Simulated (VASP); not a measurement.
# Ta2O5 (Cm) in VASP: single point with r2SCAN

Aim: the single point of Ta2O5 with r2SCAN.

Program: VASP 6.6.1. These are calculated values, not measurements. Logs are shortened: lines on timing, memory, paths and dates and some standing lists are left out, and cuts for length are marked.

## Step 1: The cell of the first run

Symmetry: Cm, No. 8, monoclinic system. Conventional cell: a = 7.421 Å, b = 9.551 Å, c = 5.247 Å, α = 90.00°, β = 135.00°, γ = 90.00°. Ta (site symmetry 1) has 5 O at 1.62 to 2.23 Å within 2.3 Å. Within 2.5 Å of O (site symmetry m) lie 2 Ta at 1.88 Å. Within 2.4 Å of O (site symmetry 1) lie 2 Ta at 1.78 to 2.07 Å and 1 O at 2.18 Å. Within 2.3 Å of O (site symmetry 1) lie 2 Ta at 1.62 to 2.23 Å and 1 O at 2.18 Å.

## Step 2: Single point, r2SCAN (atoms displaced along a vibrational mode)

Contents of POSCAR:

```
Ta2O5
1.0
   -2.6235558931      2.6235558931      4.7757106043
    2.6235558931     -2.6235558931      4.7757106043
    2.6235558931      2.6235558931     -4.7757106043
Ta O
2 5
Direct
    0.1947159179      0.1963640029     -0.0034145414
    0.8002214557      0.8018695407     -0.0034145414
   -0.0014038537     -0.0004898340     -0.0018936877
    0.5016899115     -0.0359254583     -0.0383672761
   -0.0024418179      0.4599428123     -0.0383672761
    0.0254267969      0.0439453988      0.5779324101
    0.5339870113      0.5525056132      0.5779324101
```

Contents of INCAR.step1:

```
SYSTEM = Ta2O5
PREC = Accurate
ENCUT = 520
ISMEAR = 0
SIGMA = 0.05
LREAL = .False.
LASPH = .True.
NELM = 80
NBANDS = 35
GGA = PE
ALGO = Normal
EDIFF = 1E-4
LWAVE = .True.
LCHARG = .False.
```

Contents of INCAR.step2:

```
SYSTEM = Ta2O5
PREC = Accurate
ENCUT = 520
EDIFF = 1E-6
ISMEAR = 0
SIGMA = 0.05
LREAL = .False.
LASPH = .True.
NELM = 80
ALGO = Normal
ISIF = 2
LWAVE = .False.
LCHARG = .False.
METAGGA = R2SCAN
LMIXTAU = .True.
NBANDS = 35
ISTART = 1
```

Contents of KPOINTS:

```
Automatic mesh
0
Gamma
  8 8 8
  0 0 0
```

Potentials or basis: VASP PAW PBE potentials, release 64 (Ta_pv, O).

Launch:

```console
$ cat potpaw_PBE.64/Ta_pv/POTCAR potpaw_PBE.64/O/POTCAR > POTCAR
$ cp INCAR.step1 INCAR
$ mpirun -np 1 vasp_std > vasp.out
$ cp INCAR.step2 INCAR
$ mpirun -np 1 vasp_std > vasp.out
```

OUTCAR:

```text
SYSTEM = Ta2O5
   PREC = Accurate
   ENCUT = 520
   EDIFF = 1E-6
   ISMEAR = 0
   LREAL = .False.
   LASPH = .True.
   NELM = 80
   ISIF = 2
   METAGGA = R2SCAN
   ISTART = 1

 ion  position               nearest neighbor table
   1  0.195  0.196  0.997-   6 1.62   5 1.78   3 1.88   4 2.07   7 2.23
   2  0.800  0.802  0.997-   7 1.62   4 1.78   3 1.88   5 2.07   6 2.23
   3  0.999  1.000  0.998-   1 1.88   2 1.88
   4  0.502  0.964  0.962-   2 1.78   1 2.07
   5  0.998  0.460  0.962-   1 1.78   2 2.07
   6  0.025  0.044  0.578-   1 1.62   2 2.23
   7  0.534  0.553  0.578-   2 1.62   1 2.23

  LATTYP: Found a body centered tetragonal cell.
 ALAT       =     5.2471117862
 C/A-ratio  =     1.8203197488

  Lattice vectors:

 A1 = (  -2.6235558931,   2.6235558931,   4.7757106043)
 A2 = (   2.6235558931,  -2.6235558931,   4.7757106043)
 A3 = (   2.6235558931,   2.6235558931,  -4.7757106043)

Analysis of symmetry for initial positions (statically):
=====================================================================
 Subroutine PRICEL returns:
 Original cell was already a primitive cell.

 Routine SETGRP: Setting up the symmetry group for a
 body centered tetragonal supercell.

 Subroutine GETGRP returns: Found  2 space group operations
 (whereof  2 operations were pure point group operations)
 out of a pool of 16 trial point group operations.

The static configuration has the point symmetry C_1h.

Analysis of symmetry for dynamics (positions and initial velocities):
=====================================================================
 Subroutine PRICEL returns:
 Original cell was already a primitive cell.

 Routine SETGRP: Setting up the symmetry group for a
 body centered tetragonal supercell.

 Subroutine GETGRP returns: Found  2 space group operations
 (whereof  2 operations were pure point group operations)
 out of a pool of 16 trial point group operations.

The dynamic configuration has the point symmetry C_1h.

 Subroutine INISYM returns: Found  2 space group operations
 (whereof  2 operations are pure point group operations),
 and found     1 'primitive' translations

----------------------------------------------------------------------------------------

                                     Primitive cell

  volume of cell :     131.4857

[... 101 lines left out ...]
   NSW    =      0    number of steps for IOM
   IBRION =     -1    ionic relax: 0-MD 1-quasi-New 2-CG
   NFREE  =      0    steps in history (QN), initial steepest desc. (CG)
   ISIF   =      2    stress and relaxation
   ISYM   =      2    0-nonsym 1-usesym 2-fastsym
   POTIM  = 0.5000    time-step for ionic-motion
   TEBEG  =    0.0;   TEEND  =   0.0 temperature during run
   PSTRESS=    0.0 pullay stress
   NELECT =      52.0000    total number of electrons
   NUPDOWN=      -1.0000    fix difference up-down
   EMIN   =  10.00;   EMAX   =-10.00  energy-range for DOS
   EFERMI =   0.00;   METHOD = LEGACY
   ISMEAR =     0;   SIGMA  =   0.05  broadening in eV -4-tet -1-fermi 0-gaus
   EFERMI_NEDOS =   21; number of points for ismear=-14 and -15
   IALGO  =     38    algorithm
   IMIX   =      4    mixing-type and parameters
     AMIX     =   0.40;   BMIX     =  1.00
     AMIX_MAG =   1.60;   BMIX_MAG =  1.00
  volume/ion in A,a.u.               =      18.78       126.76
  Fermi-wavevector in a.u.,A,eV,Ry     =   1.201664  2.270816 19.646765  1.443996
  Thomas-Fermi vector in A             =   2.337467
   LORBIT       =      0    0 simple, 1 ext, 2 COOP (PROOUT), +10 PAW based schemes
   METAGGA = R2SCAN    functional components
   LHFCALC =     F    Hartree Fock is set to
   AEXX    =    0.0000 exact exchange contribution
   IVDW    =     0    specifies the selected vdW correction
   LEPSILON=     F    determine dielectric tensor
   LRPA    =     F    only Hartree local field effects (RPA)
 non-spin polarized calculation
 Gauss-broadening in eV      SIGMA  =   0.05
  energy-cutoff  :      520.00
  volume of cell :      131.49
 maximum number of plane-waves:      3568
 NGX is ok and might be reduce to    48
   NGX = 23   NGY = 23   NGZ = 23

 number of electron      52.0000001 magnetization

 Free energy of the ion-electron system (eV)
  ---------------------------------------------------
  ext. energy  EPLUGINS =         0.00000000
  ---------------------------------------------------
  free energy    TOTEN  =      -143.14311839 eV

  energy without entropy =     -143.14311839  energy(sigma->0) =     -143.14311839

 E-fermi :  -0.1282     XC(G=0):  -8.5207

 val. band max:       -0.3320782293   @ k =   0.5000   0.5000   0.5000
 cond. band min:       2.5532326006   @ k =   0.0000   0.0000   0.0000
 fundamental gap:      2.8853108299
 Fermi energy:        -0.1282421562

 k-point     1 :       0.0000    0.0000    0.0000
  band No.  band energies     occupation
      1     -36.7840      2.00000
      2     -36.7022      2.00000
      3     -36.0919      2.00000
      4     -36.0896      2.00000
      5     -35.9599      2.00000
      6     -35.9106      2.00000
[... 901 lines left out ...]
     34       6.6729      0.00000
     35       6.9272      0.00000

 [... further k-points ...]

------------------------ aborting loop because EDIFF is reached ----------------------------------------

  FORCE on cell =-STRESS in cart. coord.  units (eV):
  Direction    XX          YY          ZZ          XY          YZ          ZX
  --------------------------------------------------------------------------------------
  -------------------------------------------------------------------------------------
  Total       26.2573424     20.9764830      6.0718326      9.8897069      0.0000000      0.0000000
  in kB      319.9504418    255.6022200     73.9863727    120.5078581      0.0000000      0.0000000
  external PRESSURE =     216.5130115 kB  Pullay stress =       0.0000000 kB

 VOLUME and BASIS-vectors are now :
 -----------------------------------------------------------------------------
  energy-cutoff  :      520.00
  volume of cell :      131.49
      direct lattice vectors                 reciprocal lattice vectors
    -2.623555893  2.623555893  4.775710604     0.000000000  0.190581036  0.104696461
     2.623555893 -2.623555893  4.775710604     0.190581036  0.000000000  0.104696461
     2.623555893  2.623555893 -4.775710604     0.190581036  0.190581036  0.000000000

 POSITION                                       TOTAL-FORCE (eV/Angst)
 -----------------------------------------------------------------------------------
      2.61892      2.61027     -2.89172         4.553606      9.264775     -2.999733
      2.61892      2.61027      2.89172         4.553606      9.264775      2.999733
      2.62099      2.61619      4.77571        -0.019007      0.069696     -0.000000
      3.73599      1.30981      2.40759         5.897877     -1.429500     -0.900358
      1.11243      3.93336      2.36812         5.897877     -1.429500      0.900358
      1.56482      1.46765     -2.42874       -10.441979     -7.870122      2.815960
      1.56482      1.46765      2.42874       -10.441979     -7.870122     -2.815960
 -----------------------------------------------------------------------------------
    total drift:                               -0.000113      0.000166      0.000014

  FREE ENERGIE OF THE ION-ELECTRON SYSTEM (eV)
  ---------------------------------------------------
  free  energy   TOTEN  =      -143.1431183923 eV

  energy  without entropy=     -143.1431183923  energy(sigma->0) =     -143.14311839
```

OUTCAR.step1:

```text
SYSTEM = Ta2O5
   PREC = Accurate
   ENCUT = 520
   ISMEAR = 0
   LREAL = .False.
   LASPH = .True.
[... 1154 lines left out ...]
      1.11243      3.93336      2.36812         5.835254     -1.596128      0.937366
      1.56482      1.46765     -2.42874       -10.584065     -8.161462      2.947112
      1.56482      1.46765      2.42874       -10.584065     -8.161462     -2.947112
 -----------------------------------------------------------------------------------
    total drift:                                0.005596      0.003527      0.000001

  FREE ENERGIE OF THE ION-ELECTRON SYSTEM (eV)
  ---------------------------------------------------
  free  energy   TOTEN  =       -63.1876501599 eV

  energy  without entropy=      -63.1876501599  energy(sigma->0) =      -63.18765016
```

OSZICAR.step1:

```text
N       E                     dE             d eps       ncg     rms          rms(c)
DAV:   1     0.463156779393E+03    0.46316E+03   -0.28086E+04 10676   0.140E+03
DAV:   2    -0.466515691109E+02   -0.50981E+03   -0.49520E+03 13607   0.388E+02
DAV:   3    -0.784185674905E+02   -0.31767E+02   -0.31624E+02 11840   0.101E+02
DAV:   4    -0.788823802716E+02   -0.46381E+00   -0.46266E+00 13541   0.133E+01
DAV:   5    -0.788896914262E+02   -0.73112E-02   -0.73069E-02 12618   0.165E+00    0.628E+01
DAV:   6    -0.635355693514E+02    0.15354E+02   -0.72197E+01 12113   0.559E+01    0.227E+01
DAV:   7    -0.632921437742E+02    0.24343E+00   -0.42190E+00 11953   0.132E+01    0.157E+01
DAV:   8    -0.631845799513E+02    0.10756E+00   -0.42474E-01 13561   0.525E+00    0.228E+00
DAV:   9    -0.631826578199E+02    0.19221E-02   -0.35429E-02 12442   0.144E+00    0.472E-01
DAV:  10    -0.631868088970E+02   -0.41511E-02   -0.88991E-03 11243   0.605E-01    0.231E-01
DAV:  11    -0.631874734020E+02   -0.66450E-03   -0.20918E-03 12538   0.334E-01    0.665E-02
DAV:  12    -0.631876223042E+02   -0.14890E-03   -0.38695E-04  9964   0.143E-01    0.382E-02
DAV:  13    -0.631876501599E+02   -0.27856E-04   -0.13661E-04  7814   0.925E-02
   1 F= -.63187650E+02 E0= -.63187650E+02  d E =-.108920E-12
```

Run time: 44 min. Hardware: 1 thread of AMD EPYC 9R45 (Zen 5), shared host; peak memory 0.69 GiB.

What came out:

- Free energy: -143.1431 eV
- Pressure: 21.7 GPa
- Largest force: 13.375 eV/Å
- Band gap on the k mesh: 2.89 eV (least direct gap 2.91 eV)

Forces in eV/Å, atoms in the order of the input:
```
Ta    4.554   9.265  -3.000
Ta    4.554   9.265   3.000
O    -0.019   0.070   0.000
O     5.898  -1.429  -0.900
O     5.898  -1.429   0.900
O   -10.442  -7.870   2.816
O   -10.442  -7.870  -2.816
```

Stress tensor (GPa, compression positive):
```
32.00 12.05  0.00
12.05 25.56  0.00
 0.00  0.00  7.40
```

Caveat: the cell differs from its parent crystal (atoms displaced along a vibrational mode); the stress differs along the axes, from 7 to 32 GPa; the PAW data sets were made with another functional, which shifts forces and pressure a little; spin-orbit coupling is left out, which moves the levels of the heavy elements. A k mesh can miss the band edges.
